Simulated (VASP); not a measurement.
# MoPbO4 (Wulfenite): cell size against the level of theory

How close do the usual functionals, with and without dispersion, come to the cell of MoPbO4 (Wulfenite)? The levels: LDA, PBEsol, r2SCAN, r2SCAN + rVV10, BLYP + D3(BJ) and rev-vdW-DF2. The start is a cell from a database of measured crystal structures.

Main program and level: VASP 6.6.1; LDA; plane waves and PAW (Mo_sv, Pb_d, O), in the first sound run; inputs show where later runs differ.

The experiments to compare with:

“Formation mechanisms and environmental influences on the crystal growth of wulfenite” (2024, pmc:11035673) reports for PbMoO4, scheelite-type tetragonal, by single-crystal XRD (natural tabular crystal, Mezica mine, 293 K): lattice constant a (a, tabular specimen) 5.4347 ± 0.0005 Å [natural mineral crystal; only very rare substitutions possible]; lattice constant c (c, tabular specimen) 12.1085 ± 0.0013 Å [natural mineral crystal; only very rare substitutions possible].

This is a report of a sequence of runs, with most program output left out.

### Step 1. The structure

Before any relaxation, the start is as follows. It takes space group I4_1/a (No. 88, tetragonal). The conventional cell has a = 5.431 Å, b = 5.431 Å, c = 12.107 Å, α = 90.00°, β = 90.00°, γ = 90.00°. Nearest to Mo lie 4 O at 1.77 Å. Nearest to Pb lie 8 O at 2.61 to 2.63 Å. O has 1 Mo at 1.77 Å and 2 Pb at 2.61 to 2.63 Å nearest. Farther neighbours and most contacts between anions are not listed.

Structure file:

```cif
data_structure
_symmetry_space_group_name_H-M 'P 1'
_symmetry_Int_Tables_number 1
_cell_length_a 5.4312
_cell_length_b 5.4312
_cell_length_c 7.1687
_cell_angle_alpha 112.260
_cell_angle_beta 112.260
_cell_angle_gamma 90.000
_cell_volume 178.56
loop_
_atom_site_label
_atom_site_type_symbol
_atom_site_fract_x
_atom_site_fract_y
_atom_site_fract_z
_atom_site_occupancy
Mo1 Mo 0.25000 0.75000 0.50000 1
Mo2 Mo 0.50000 0.50000 0.00000 1
Pb3 Pb 0.75000 0.25000 0.50000 1
Pb4 Pb 0.00000 0.00000 0.00000 1
O5 O 0.09590 0.69450 0.66220 1
O6 O 0.44450 0.81630 0.16220 1
O7 O 0.56630 0.96770 0.66220 1
O8 O 0.71770 0.34590 0.16220 1
O9 O 0.65410 0.55550 0.83780 1
O10 O 0.30550 0.43370 0.33780 1
O11 O 0.18370 0.28230 0.83780 1
O12 O 0.03230 0.90410 0.33780 1
```

### Step 2. Relaxation with LDA

The start need not lie at this functional's minimum. ISIF = 3 frees volume, shape and positions, and EDIFFG sets the threshold on forces and stress at which the search stops. LDA, the lowest rung, knows the local density alone.

Contents of INCAR:

```
SYSTEM = MoPbO4
PREC = Accurate
ENCUT = 560
EDIFF = 1E-06
NELM = 100
ISMEAR = -1
SIGMA = 0.05
LREAL = .FALSE.
ALGO = Normal
GGA = CA
NBANDS = 64
LASPH = .TRUE.
LORBIT = 11
LWAVE = .FALSE.
LCHARG = .FALSE.
KPAR = 8
IBRION = 2
NSW = 60
ISIF = 3
EDIFFG = -0.01
```

Contents of POSCAR:

```
MoPbO4
1.0
   -5.4312000000      0.0000000000      0.0000000000
    0.0000000000      5.4312000000      0.0000000000
    2.7156000000     -2.7156000000     -6.0532500000
Mo Pb O
2 2 8
Direct
    0.2500000000      0.7500000000      0.5000000000
    0.5000000000      0.5000000000      0.0000000000
    0.7500000000      0.2500000000      0.5000000000
    0.0000000000      0.0000000000      0.0000000000
    0.0959000000      0.6945000000      0.6622000000
    0.4445000000      0.8163000000      0.1622000000
    0.5663000000      0.9677000000      0.6622000000
    0.7177000000      0.3459000000      0.1622000000
    0.6541000000      0.5555000000      0.8378000000
    0.3055000000      0.4337000000      0.3378000000
    0.1837000000      0.2823000000      0.8378000000
    0.0323000000      0.9041000000      0.3378000000
```

Contents of KPOINTS:

```
Automatic mesh
0
Gamma
4 4 4
0 0 0
```

PAW data sets: Mo_sv, Pb_d and O (PBE family, release 64).

Command:

```bash
mpirun -np 8 vasp_std
```

Run time: 8.8 min. Hardware: 8 MPI ranks of AMD EPYC 7R43, shared host; peak memory 2.9 GiB.

The gap is read on the k-mesh alone, so it is an upper bound where the band edges lie off the mesh. The PAW data sets were made with PBE, though LDA sets exist; this is a small mismatch. The run keeps the 8 symmetry operations of its start, so it cannot find a distortion of lower symmetry.

Step by step (22 of 27):

| step | energy less that of the first step (eV) | largest force (eV/Å) | pressure (GPa) | volume (Å³) |
| --- | --- | --- | --- | --- |
| 1 | 0.0000 | 0.1740 | -3.13 | 178.56 |
| 2 | -0.0531 | 0.7795 | 2.47 | 171.15 |
| 3 | -0.0605 | 0.6224 | 0.94 | 173.02 |
| 5 | -0.1068 | 0.0926 | 0.23 | 169.98 |
| 6 | -0.1068 | 0.0928 | 0.25 | 170.04 |
| 7 | -0.1085 | 0.0876 | -0.11 | 170.39 |
| 8 | -0.1097 | 0.1046 | -0.64 | 170.95 |
| 10 | -0.1129 | 0.0679 | -0.48 | 171.01 |
| 11 | -0.1158 | 0.1030 | -0.24 | 171.11 |
| 12 | -0.1142 | 0.2793 | 0.22 | 171.30 |
| 13 | -0.1163 | 0.1618 | -0.08 | 171.17 |
| 15 | -0.1220 | 0.0918 | -0.48 | 171.21 |
| 16 | -0.1244 | 0.0239 | -1.11 | 171.25 |
| 17 | -0.1267 | 0.0278 | -0.83 | 170.82 |
| 18 | -0.1284 | 0.1096 | -0.08 | 169.70 |
| 20 | -0.1294 | 0.0648 | -0.28 | 169.80 |
| 21 | -0.1309 | 0.0281 | -0.31 | 169.33 |
| 22 | -0.1310 | 0.0426 | -0.34 | 169.22 |
| 23 | -0.1313 | 0.0183 | 0.12 | 168.76 |
| 25 | -0.1314 | 0.0127 | 0.02 | 168.88 |
| 26 | -0.1314 | 0.0120 | 0.01 | 168.88 |
| 27 | -0.1315 | 0.0097 | 0.00 | 168.88 |

| conventional cell, symmetrised | before | after | change |
| --- | --- | --- | --- |
| a (Å) | 5.431 | 5.381 | -0.9 % |
| b (Å) | 5.431 | 5.381 | -0.9 % |
| c (Å) | 12.107 | 11.666 | -3.6 % |
| volume (Å³/atom) | 14.88 | 14.07 | -5.4 % |

The atoms that moved most (Å, as changes of fractional coordinates times the final cell):

| atom | dx | dy | dz | length |
| --- | --- | --- | --- | --- |
| O9 | 0.021 | 0.065 | 0.036 | 0.077 |
| O5 | -0.021 | -0.065 | -0.036 | 0.077 |
| O12 | 0.065 | -0.021 | 0.036 | 0.077 |
| O8 | -0.065 | 0.021 | -0.036 | 0.077 |
| O6 | 0.065 | -0.021 | -0.036 | 0.077 |
| O10 | -0.065 | 0.021 | 0.036 | 0.077 |
| O11 | -0.021 | -0.065 | 0.036 | 0.077 |
| O7 | 0.021 | 0.065 | -0.036 | 0.077 |

The relaxed structure:

```xyz
12
Lattice="-5.3809 0.0000 0.0000 0.0000 5.3809 0.0000 2.6904 -2.6904 -5.8328" Properties=species:S:1:pos:R:3 pbc="T T T"
Mo    0.0000    2.6904   -2.9164
Mo   -2.6904    2.6904    0.0000
Pb   -2.6904    0.0000   -2.9164
Pb    0.0000    0.0000    0.0000
O     1.2443    1.8901   -3.8982
O    -1.8901    3.9347   -0.9818
O    -1.2443    3.4907   -3.8982
O    -3.4907    1.4461   -0.9818
O    -1.2443    0.8003   -4.8510
O    -0.8003    1.4461   -1.9346
O     1.2443   -0.8003   -4.8510
O     0.8003    3.9347   -1.9346
```

A gap read on the k-mesh alone can miss the band edges.

This step gave:

```yaml
electrons: 104
bands: 64
irreducible_k_points: 14
symmetry_operations: 8
free_energy_toten: -100.5409 eV
fermi_energy: 5.234 eV
pressure: 0.003473 GPa
metallic: no
valence_top_at_k: 0.5, 0.25, 0
conduction_bottom_at_k: 0.5, 0, 0
least_direct_gap_at_k: 0.5, 0, 0.25
scf_cycles_over_all_ionic_steps: 194
gap_on_the_k_mesh: 2.367 eV
least_direct_gap_on_the_k_mesh: 2.486 eV
```

It ends with a largest force of 0.010 eV/Å and a pressure of 0.00 GPa. The volume lies -5.4 % from that of the database's start, which holds the thermal and zero-point expansion of its experiment. LDA is known to overbind. The conventional cell has a = 5.381 and c = 11.666 Å.

### Step 3. Relaxation with PBEsol

This step: PBEsol; plane waves and PAW (Mo_sv, Pb_d, O) (VASP 6.6.1).

PBEsol restores the gradient expansion of exchange and is tuned for the cells of solids.

INCAR, as its differences from that of step 2:

```diff
@@ -9,3 +9,3 @@
 ALGO = Normal
-GGA = CA
+GGA = PS
 NBANDS = 64
```

POSCAR is that of step 2.

KPOINTS is that of step 2.

Command:

```bash
mpirun -np 8 vasp_std
```

Elapsed: 6.7 min, on 8 MPI ranks; peak memory 3.5 GiB; 53 min of CPU time.

The PAW data sets were made with PBE, which is usual practice but a small mismatch for other functionals.

Step by step:

| step | energy less that of the first step (eV) | largest force (eV/Å) | pressure (GPa) | volume (Å³) |
| --- | --- | --- | --- | --- |
| 1 | 0.0000 | 0.2832 | 0.23 | 178.56 |
| 2 | 0.0088 | 0.3796 | -2.40 | 179.12 |
| 3 | -0.0063 | 0.0318 | -0.83 | 178.78 |
| 4 | -0.0126 | 0.0347 | -0.20 | 177.19 |
| 5 | -0.0131 | 0.0399 | -0.02 | 176.69 |
| 6 | -0.0131 | 0.0405 | -0.01 | 176.59 |
| 7 | -0.0131 | 0.0432 | 0.08 | 176.40 |
| 8 | -0.0131 | 0.0411 | 0.03 | 176.54 |
| 9 | -0.0138 | 0.0370 | 0.07 | 176.51 |
| 10 | -0.0152 | 0.0479 | 0.22 | 176.40 |
| 11 | -0.0161 | 0.1114 | 0.47 | 176.19 |
| 12 | -0.0163 | 0.1071 | 0.43 | 176.20 |
| 13 | -0.0167 | 0.0927 | 0.35 | 176.24 |
| 14 | -0.0172 | 0.0639 | 0.19 | 176.32 |
| 15 | -0.0173 | 0.0085 | -0.15 | 176.49 |
| 16 | -0.0174 | 0.0310 | -0.01 | 176.42 |
| 17 | -0.0174 | 0.0326 | 0.00 | 176.41 |
| 18 | -0.0174 | 0.0291 | 0.00 | 176.41 |
| 19 | -0.0175 | 0.0190 | -0.03 | 176.39 |
| 20 | -0.0176 | 0.0044 | -0.07 | 176.34 |

| conventional cell, symmetrised | before | after | change |
| --- | --- | --- | --- |
| a (Å) | 5.431 | 5.432 | +0.0 % |
| b (Å) | 5.431 | 5.432 | +0.0 % |
| c (Å) | 12.107 | 11.955 | -1.3 % |
| volume (Å³/atom) | 14.88 | 14.70 | -1.2 % |

The atoms that moved most (Å, as changes of fractional coordinates times the final cell):

| atom | dx | dy | dz | length |
| --- | --- | --- | --- | --- |
| O10 | -0.026 | 0.007 | 0.013 | 0.029 |
| O6 | 0.026 | -0.007 | -0.013 | 0.029 |
| O9 | 0.007 | 0.026 | 0.013 | 0.029 |
| O5 | -0.007 | -0.026 | -0.013 | 0.029 |
| O7 | 0.007 | 0.026 | -0.013 | 0.029 |
| O11 | -0.007 | -0.026 | 0.013 | 0.029 |
| O8 | -0.026 | 0.007 | -0.013 | 0.029 |
| O12 | 0.026 | -0.007 | 0.013 | 0.029 |

The relaxed structure:

```
Mo Pb O
1.0
    -5.43151    0.00000    0.00000
     0.00000    5.43151    0.00000
     2.71575   -2.71575   -5.97746
Mo Pb O
2 2 8
Direct
  0.25000 0.75000 0.50000
  0.50000 0.50000 0.00000
  0.75000 0.25000 0.50000
  0.00000 0.00000 0.00000
  0.09822 0.69084 0.66432
  0.44084 0.81611 0.16432
  0.56611 0.97348 0.66432
  0.72348 0.34822 0.16432
  0.65178 0.55916 0.83568
  0.30916 0.43389 0.33568
  0.18389 0.27652 0.83568
  0.02652 0.90178 0.33568
```

This step gave:

```
free energy (TOTEN)             : -95.2735 eV
Fermi energy                    : 4.803 eV
pressure                        : -0.06788 GPa
SCF cycles over all ionic steps : 131
gap on the k-mesh               : 2.607 eV
least direct gap on the k-mesh  : 2.703 eV
```

It ends at 14.70 Å³/atom, -1.2 % from the start, with -0.07 GPa left. The conventional cell has a = 5.432 and c = 11.955 Å.

### Step 4. Relaxation with r2SCAN

This step: r2SCAN; plane waves and PAW (Mo_sv, Pb_d, O) (VASP 6.6.1).

r2SCAN adds the kinetic-energy density, costs more than a GGA and is run with LASPH.

INCAR, as its differences from that of step 3:

```diff
@@ -9,5 +9,5 @@
 ALGO = Normal
-GGA = PS
+METAGGA = R2SCAN
+LASPH = .TRUE.
 NBANDS = 64
-LASPH = .TRUE.
 LORBIT = 11
```

POSCAR is that of step 3.

KPOINTS is that of step 3.

Command:

```bash
mpirun -np 8 vasp_std
```

Run time: 23 min. Hardware: 8 MPI ranks; peak memory 3.3 GiB.

The steps of the relaxation:

| step | energy less that of the first step (eV) | largest force (eV/Å) | pressure (GPa) | volume (Å³) |
| --- | --- | --- | --- | --- |
| 1 | 0.0000 | 0.2215 | 1.37 | 178.56 |
| 2 | 0.0388 | 0.6598 | -3.22 | 181.87 |
| 3 | -0.0065 | 0.0418 | 0.06 | 179.46 |
| 4 | -0.0065 | 0.0380 | 0.08 | 179.44 |
| 5 | -0.0074 | 0.0276 | 0.04 | 179.65 |
| 6 | -0.0080 | 0.0289 | -0.04 | 179.98 |
| 7 | -0.0081 | 0.0321 | -0.06 | 180.06 |
| 8 | -0.0085 | 0.0238 | -0.13 | 180.00 |
| 9 | -0.0090 | 0.0619 | -0.31 | 179.84 |
| 10 | -0.0091 | 0.0579 | -0.29 | 179.80 |
| 11 | -0.0094 | 0.0447 | -0.23 | 179.68 |
| 12 | -0.0097 | 0.0208 | -0.02 | 179.43 |
| 13 | -0.0097 | 0.0148 | 0.02 | 179.36 |
| 14 | -0.0097 | 0.0112 | 0.05 | 179.32 |
| 15 | -0.0097 | 0.0134 | 0.05 | 179.34 |
| 16 | -0.0097 | 0.0146 | 0.05 | 179.35 |
| 17 | -0.0097 | 0.0118 | 0.05 | 179.36 |
| 18 | -0.0098 | 0.0089 | 0.04 | 179.39 |
| 19 | -0.0099 | 0.0057 | 0.03 | 179.45 |

| conventional cell, symmetrised | before | after | change |
| --- | --- | --- | --- |
| a (Å) | 5.431 | 5.460 | +0.5 % |
| b (Å) | 5.431 | 5.460 | +0.5 % |
| c (Å) | 12.107 | 12.039 | -0.6 % |
| volume (Å³/atom) | 14.88 | 14.95 | +0.5 % |

The atoms that moved most (Å, as changes of fractional coordinates times the final cell):

| atom | dx | dy | dz | length |
| --- | --- | --- | --- | --- |
| O9 | 0.010 | 0.013 | 0.006 | 0.018 |
| O12 | 0.013 | -0.010 | 0.006 | 0.018 |
| O11 | -0.010 | -0.013 | 0.006 | 0.018 |
| O5 | -0.010 | -0.013 | -0.006 | 0.018 |
| O8 | -0.013 | 0.010 | -0.006 | 0.018 |
| O7 | 0.010 | 0.013 | -0.006 | 0.018 |
| O10 | -0.013 | 0.010 | 0.006 | 0.018 |
| O6 | 0.013 | -0.010 | -0.006 | 0.018 |

The relaxed structure:

```
Mo Pb O
1.0
    -5.46008    0.00000    0.00000
     0.00000    5.46008    0.00000
     2.73004   -2.73004   -6.01936
Mo Pb O
2 2 8
Direct
  0.25000 0.75000 0.50000
  0.50000 0.50000 0.00000
  0.75000 0.25000 0.50000
  0.00000 0.00000 0.00000
  0.09819 0.69258 0.66327
  0.44258 0.81508 0.16327
  0.56508 0.97069 0.66327
  0.72069 0.34819 0.16327
  0.65181 0.55742 0.83673
  0.30742 0.43492 0.33673
  0.18492 0.27931 0.83673
  0.02931 0.90181 0.33673
```

It ends at 14.95 Å³/atom, +0.5 % from the start, with 0.03 GPa left. The conventional cell has a = 5.460 and c = 12.039 Å.

### Step 5. Relaxation with r2SCAN + rVV10

This step: r2SCAN with rVV10; plane waves and PAW (Mo_sv, Pb_d, O) (VASP 6.6.1).

LUSE_VDW switches on a nonlocal correlation term for dispersion.

INCAR, as its differences from that of step 4:

```diff
@@ -10,2 +10,6 @@
 METAGGA = R2SCAN
+LUSE_VDW = .TRUE.
+IVDW_NL = 2
+BPARAM = 11.95
+CPARAM = 0.0093
 LASPH = .TRUE.
```

POSCAR is that of step 4.

KPOINTS is that of step 4.

Command:

```bash
mpirun -np 8 vasp_std
```

Elapsed: 36 min, on 8 MPI ranks; peak memory 6.1 GiB.

Relaxation path:

| step | energy less that of the first step (eV) | largest force (eV/Å) | pressure (GPa) | volume (Å³) |
| --- | --- | --- | --- | --- |
| 1 | 0.0000 | 0.2731 | 0.26 | 178.56 |
| 2 | 0.0108 | 0.4030 | -2.42 | 179.19 |
| 3 | -0.0056 | 0.0369 | -0.76 | 178.79 |
| 4 | -0.0110 | 0.0423 | -0.16 | 177.38 |
| 5 | -0.0115 | 0.0476 | 0.04 | 176.86 |
| 6 | -0.0115 | 0.0478 | 0.03 | 176.82 |
| 7 | -0.0115 | 0.0490 | 0.08 | 176.73 |
| 8 | -0.0115 | 0.0483 | 0.08 | 176.77 |
| 9 | -0.0124 | 0.0462 | 0.05 | 176.74 |
| 10 | -0.0148 | 0.0421 | -0.01 | 176.67 |
| 11 | -0.0170 | 0.0497 | -0.16 | 176.51 |
| 12 | -0.0163 | 0.0995 | 0.53 | 176.11 |
| 13 | -0.0172 | 0.0116 | 0.09 | 176.37 |
| 14 | -0.0172 | 0.0117 | 0.08 | 176.37 |
| 15 | -0.0174 | 0.0097 | 0.03 | 176.46 |

| conventional cell, symmetrised | before | after | change |
| --- | --- | --- | --- |
| a (Å) | 5.431 | 5.436 | +0.1 % |
| b (Å) | 5.431 | 5.436 | +0.1 % |
| c (Å) | 12.107 | 11.945 | -1.3 % |
| volume (Å³/atom) | 14.88 | 14.71 | -1.2 % |

The atoms that moved most (Å, as changes of fractional coordinates times the final cell):

| atom | dx | dy | dz | length |
| --- | --- | --- | --- | --- |
| O12 | 0.026 | -0.010 | 0.015 | 0.031 |
| O8 | -0.026 | 0.010 | -0.015 | 0.031 |
| O11 | -0.010 | -0.026 | 0.015 | 0.031 |
| O7 | 0.010 | 0.026 | -0.015 | 0.031 |
| O5 | -0.010 | -0.026 | -0.015 | 0.031 |
| O9 | 0.010 | 0.026 | 0.015 | 0.031 |
| O10 | -0.026 | 0.010 | 0.015 | 0.031 |
| O6 | 0.026 | -0.010 | -0.015 | 0.031 |

The relaxed structure:

```xyz
12
Lattice="-5.4356 0.0000 0.0000 0.0000 5.4356 0.0000 2.7178 -2.7178 -5.9726" Properties=species:S:1:pos:R:3 pbc="T T T"
Mo    0.0000    2.7178   -2.9863
Mo   -2.7178    2.7178    0.0000
Pb   -2.7178    0.0000   -2.9863
Pb    0.0000    0.0000    0.0000
O     1.2684    1.9495   -3.9699
O    -1.9495    3.9861   -0.9836
O    -1.2684    3.4861   -3.9699
O    -3.4861    1.4494   -0.9836
O    -1.2684    0.7683   -4.9890
O    -0.7683    1.4494   -2.0027
O     1.2684   -0.7683   -4.9890
O     0.7683    3.9861   -2.0027
```

It ends at 14.71 Å³/atom, -1.2 % from the start, with 0.03 GPa left. The conventional cell has a = 5.436 and c = 11.945 Å. Against plain r2SCAN, the dispersion term moves a by -0.4 % and c by -0.8 %.

### Step 6. Relaxation with BLYP + D3(BJ)

This step: BLYP with D3(BJ); plane waves and PAW (Mo_sv, Pb_d, O) (VASP 6.6.1).

BLYP comes from molecular chemistry and underbinds dense solids. A dispersion term adds the long-range attraction that semilocal functionals lack. D3 with Becke-Johnson damping keeps a finite attraction at short range.

Contents of INCAR:

```
SYSTEM = MoPbO4
PREC = Accurate
ENCUT = 560
EDIFF = 1E-06
NELM = 100
ISMEAR = -1
SIGMA = 0.05
LREAL = .FALSE.
ALGO = Normal
GGA = B5
ALDAX = 1
AGGAX = 1
AGGAC = 1
ALDAC = 0
IVDW = 12
VDW_S6 = 1
VDW_S8 = 2.6996
VDW_A1 = 0.4298
VDW_A2 = 4.2359
NBANDS = 64
LASPH = .TRUE.
LORBIT = 11
LWAVE = .FALSE.
LCHARG = .FALSE.
KPAR = 8
IBRION = 2
NSW = 60
ISIF = 3
EDIFFG = -0.01
```

POSCAR is that of step 5.

KPOINTS is that of step 5.

Command:

```bash
mpirun -np 8 vasp_std
```

It took 14 min on 8 MPI ranks; peak memory 3.6 GiB.

It ends at 15.22 Å³/atom, +2.3 % from the start, with 0.05 GPa left. The conventional cell has a = 5.480 and c = 12.161 Å.

### Step 7. Relaxation with rev-vdW-DF2

This step: rev-vdW-DF2; plane waves and PAW (Mo_sv, Pb_d, O) (VASP 6.6.1).

rev-vdW-DF2 revises the exchange of vdW-DF2 for solids.

Contents of INCAR:

```
SYSTEM = MoPbO4
PREC = Accurate
ENCUT = 560
EDIFF = 1E-06
NELM = 100
ISMEAR = -1
SIGMA = 0.05
LREAL = .FALSE.
ALGO = Normal
GGA = MK
AGGAC = 0
LUSE_VDW = .TRUE.
PARAM1 = 0.1234
PARAM2 = 0.711357
ZAB_VDW = -1.8867
LASPH = .TRUE.
NBANDS = 64
LORBIT = 11
LWAVE = .FALSE.
LCHARG = .FALSE.
KPAR = 8
IBRION = 2
NSW = 60
ISIF = 3
EDIFFG = -0.01
```

POSCAR is that of step 6.

KPOINTS is that of step 6.

Command:

```bash
mpirun -np 8 vasp_std
```

The job ended after 23 min (8 MPI ranks; peak memory 7 GiB; 3 h of CPU time).

It ends at 15.03 Å³/atom, +1.0 % from the start, with 0.03 GPa left. The conventional cell has a = 5.461 and c = 12.093 Å.

### Step 8. The cells as a table

This step: relaxed cells at several levels; plane waves and PAW (VASP 6.6.1).

Derived from the runs above.

Lengths are those of the conventional cell; cost is the wall time of each run, as given at its step, times its ranks, without the set-up around it. Results by level, by row:

| level | volume (Å³/atom) | change from the start (%) | a (Å) | c (Å) | cost (core minutes) |
| --- | --- | --- | --- | --- | --- |
| LDA | 14.07 | -5.4 | 5.381 | 11.67 | 70.1 |
| PBEsol | 14.7 | -1.2 | 5.432 | 11.96 | 53.2 |
| r2SCAN | 14.95 | 0.5 | 5.46 | 12.04 | 180 |
| r2SCAN + rVV10 | 14.71 | -1.2 | 5.436 | 11.95 | 290 |
| BLYP + D3(BJ) | 15.22 | 2.3 | 5.48 | 12.16 | 114 |
| rev-vdW-DF2 | 15.03 | 1 | 5.461 | 12.09 | 183 |

### Step 9. Results

```
volume, LDA            : 14.07 Å³/atom
volume, PBEsol         : 14.70 Å³/atom
volume, r2SCAN         : 14.95 Å³/atom
volume, r2SCAN + rVV10 : 14.71 Å³/atom
volume, BLYP + D3(BJ)  : 15.22 Å³/atom
volume, rev-vdW-DF2    : 15.03 Å³/atom
```

For MoPbO4 (Wulfenite) the levels give volumes between 14.07 Å³/atom (LDA) and 15.22 Å³/atom (BLYP + D3(BJ)), a spread of 8.1 %, while the cost of the finished runs spans a factor of 5.5. Within 1 % of experiment on every length: r2SCAN, BLYP + D3(BJ) and rev-vdW-DF2. The nearest, rev-vdW-DF2, took 1.6 times the core time of BLYP + D3(BJ) and lowers the largest miss from 0.84 to 0.48 %. Thermal and zero-point expansion, often some tenths of a per cent in length, bear on this order: with the measured lengths lowered by an assumed 0.4 % the nearest becomes r2SCAN. The costs hold the number of ionic steps as well as the price of the functional. Adding rVV10 to r2SCAN changes the volume by -1.7 % (a by -0.4 % and c by -0.8 %). Within 0.02 Å all end in space group I4_1/a; the runs can't lower the symmetry of the start. Spin-orbit coupling is left out. Each is a single relaxation on the plane waves of the start cell, so larger changes of volume carry a basis-set error that was not tested here.

Computed beside measured:

```
              quantity  measured              LDA           PBEsol           r2SCAN   r2SCAN + rVV10    BLYP + D3(BJ)      rev-vdW-DF2
lattice constant a (Å)    5.4347   5.381 (-1.0 %)   5.432 (-0.1 %)   5.460 (+0.5 %)   5.436 (+0.0 %)   5.480 (+0.8 %)   5.461 (+0.5 %)
lattice constant c (Å)   12.1085  11.666 (-3.7 %)  11.955 (-1.3 %)  12.039 (-0.6 %)  11.945 (-1.3 %)  12.161 (+0.4 %)  12.093 (-0.1 %)
```

Measured values from pmc:11035673 (2024).

Verdict: For the lattice constant a, of the levels listed nearest comes r2SCAN + rVV10 (+0.0 %, good agreement) and farthest LDA (-1.0 %, fair agreement). For the lattice constant c, of the levels listed nearest comes rev-vdW-DF2 (-0.1 %, good agreement) and farthest LDA (-3.7 %, a clear miss). The grades are ours: good and fair within 0.7 and 1.5 % for the lattice constant a and 0.8 and 2 % for the lattice constant c. For lattice constants the calculation has a static lattice, without zero-point motion or thermal expansion (measured at up to 293 K).

[Lines on the potential files, build, host, timing and source positions are cut from VASP's logs without a mark.]

[Logs are printed without paths, hosts, clocks, repeated set-up lines and the standing remarks that a program may print on its own settings, such as how far it seeks lower states.]

[Hosts, paths, dates, database ids (printed as entryN), source tags and the programs' standing remarks are cut or masked in the printed files.]

[A measured line is paired with the nearest computed mode of its activity, which favours agreement.]

[In band tables of VASP the shares of atoms and orbitals are scaled to a sum of 1 inside the atoms' spheres.]
